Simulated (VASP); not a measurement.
Mo3C2: single point with SCAN+D3

The system is Mo3C2.

```
Mo C
1.0
     3.27917    0.00000    0.00000
    -1.63958    2.83984    0.00000
     0.00000    0.00000    7.92610
Mo C
3 2
Direct
  0.00000 0.00000 0.50000
  0.66667 0.33333 0.83854
  0.33333 0.66667 0.16146
  0.66667 0.33333 0.31916
  0.33333 0.66667 0.68083
```

The cell comes from a database or a generator and needn't be the stable form of this composition.

The cell isn't the ideal one: volume scaled by 1.25.

| Quantity | Value |
| --- | --- |
| Program | VASP 6.6.1 |
| Task | single point |
| Functional | SCAN |
| Dispersion | D3 |
| Potentials or basis | VASP PAW PBE potentials, release 64 (Mo_sv, C) |
| Cutoff | 520 eV |
| k mesh | 7 × 7 × 3 |
| Occupations | fermi-dirac, width 0.1 eV |
| Spin | spin-orbit coupling, no magnetisation |
| Further INCAR settings | ALGO = Normal; EDIFF = 1e-06 |

```json
{"Pressure": "-47.8 GPa", "Largest force": "1.743 eV/Å", "Valence electrons inside the program's atomic spheres": "Mo 12.02, 12.04; C 2.25", "Dispersion energy per atom": "-0.091 eV"}
```

Forces in eV/Å, atoms in the order of the input:
```
Mo   0.000  0.000  0.000
Mo   0.000  0.000 -1.743
Mo   0.000  0.000  1.743
C    0.000  0.000 -0.435
C    0.000  0.000  0.435
```

Stress tensor (GPa, compression positive):
```
-47.31   0.00   0.00
  0.00 -47.31   0.00
  0.00   0.00 -48.82
```

It took 20 min on 1 thread of Intel(R) Xeon(R) Platinum 8488C (Sapphire Rapids), on a shared host, peak memory 0.46 GiB.

Caveat: the PAW data sets were made with another functional, which shifts forces and pressure a little.
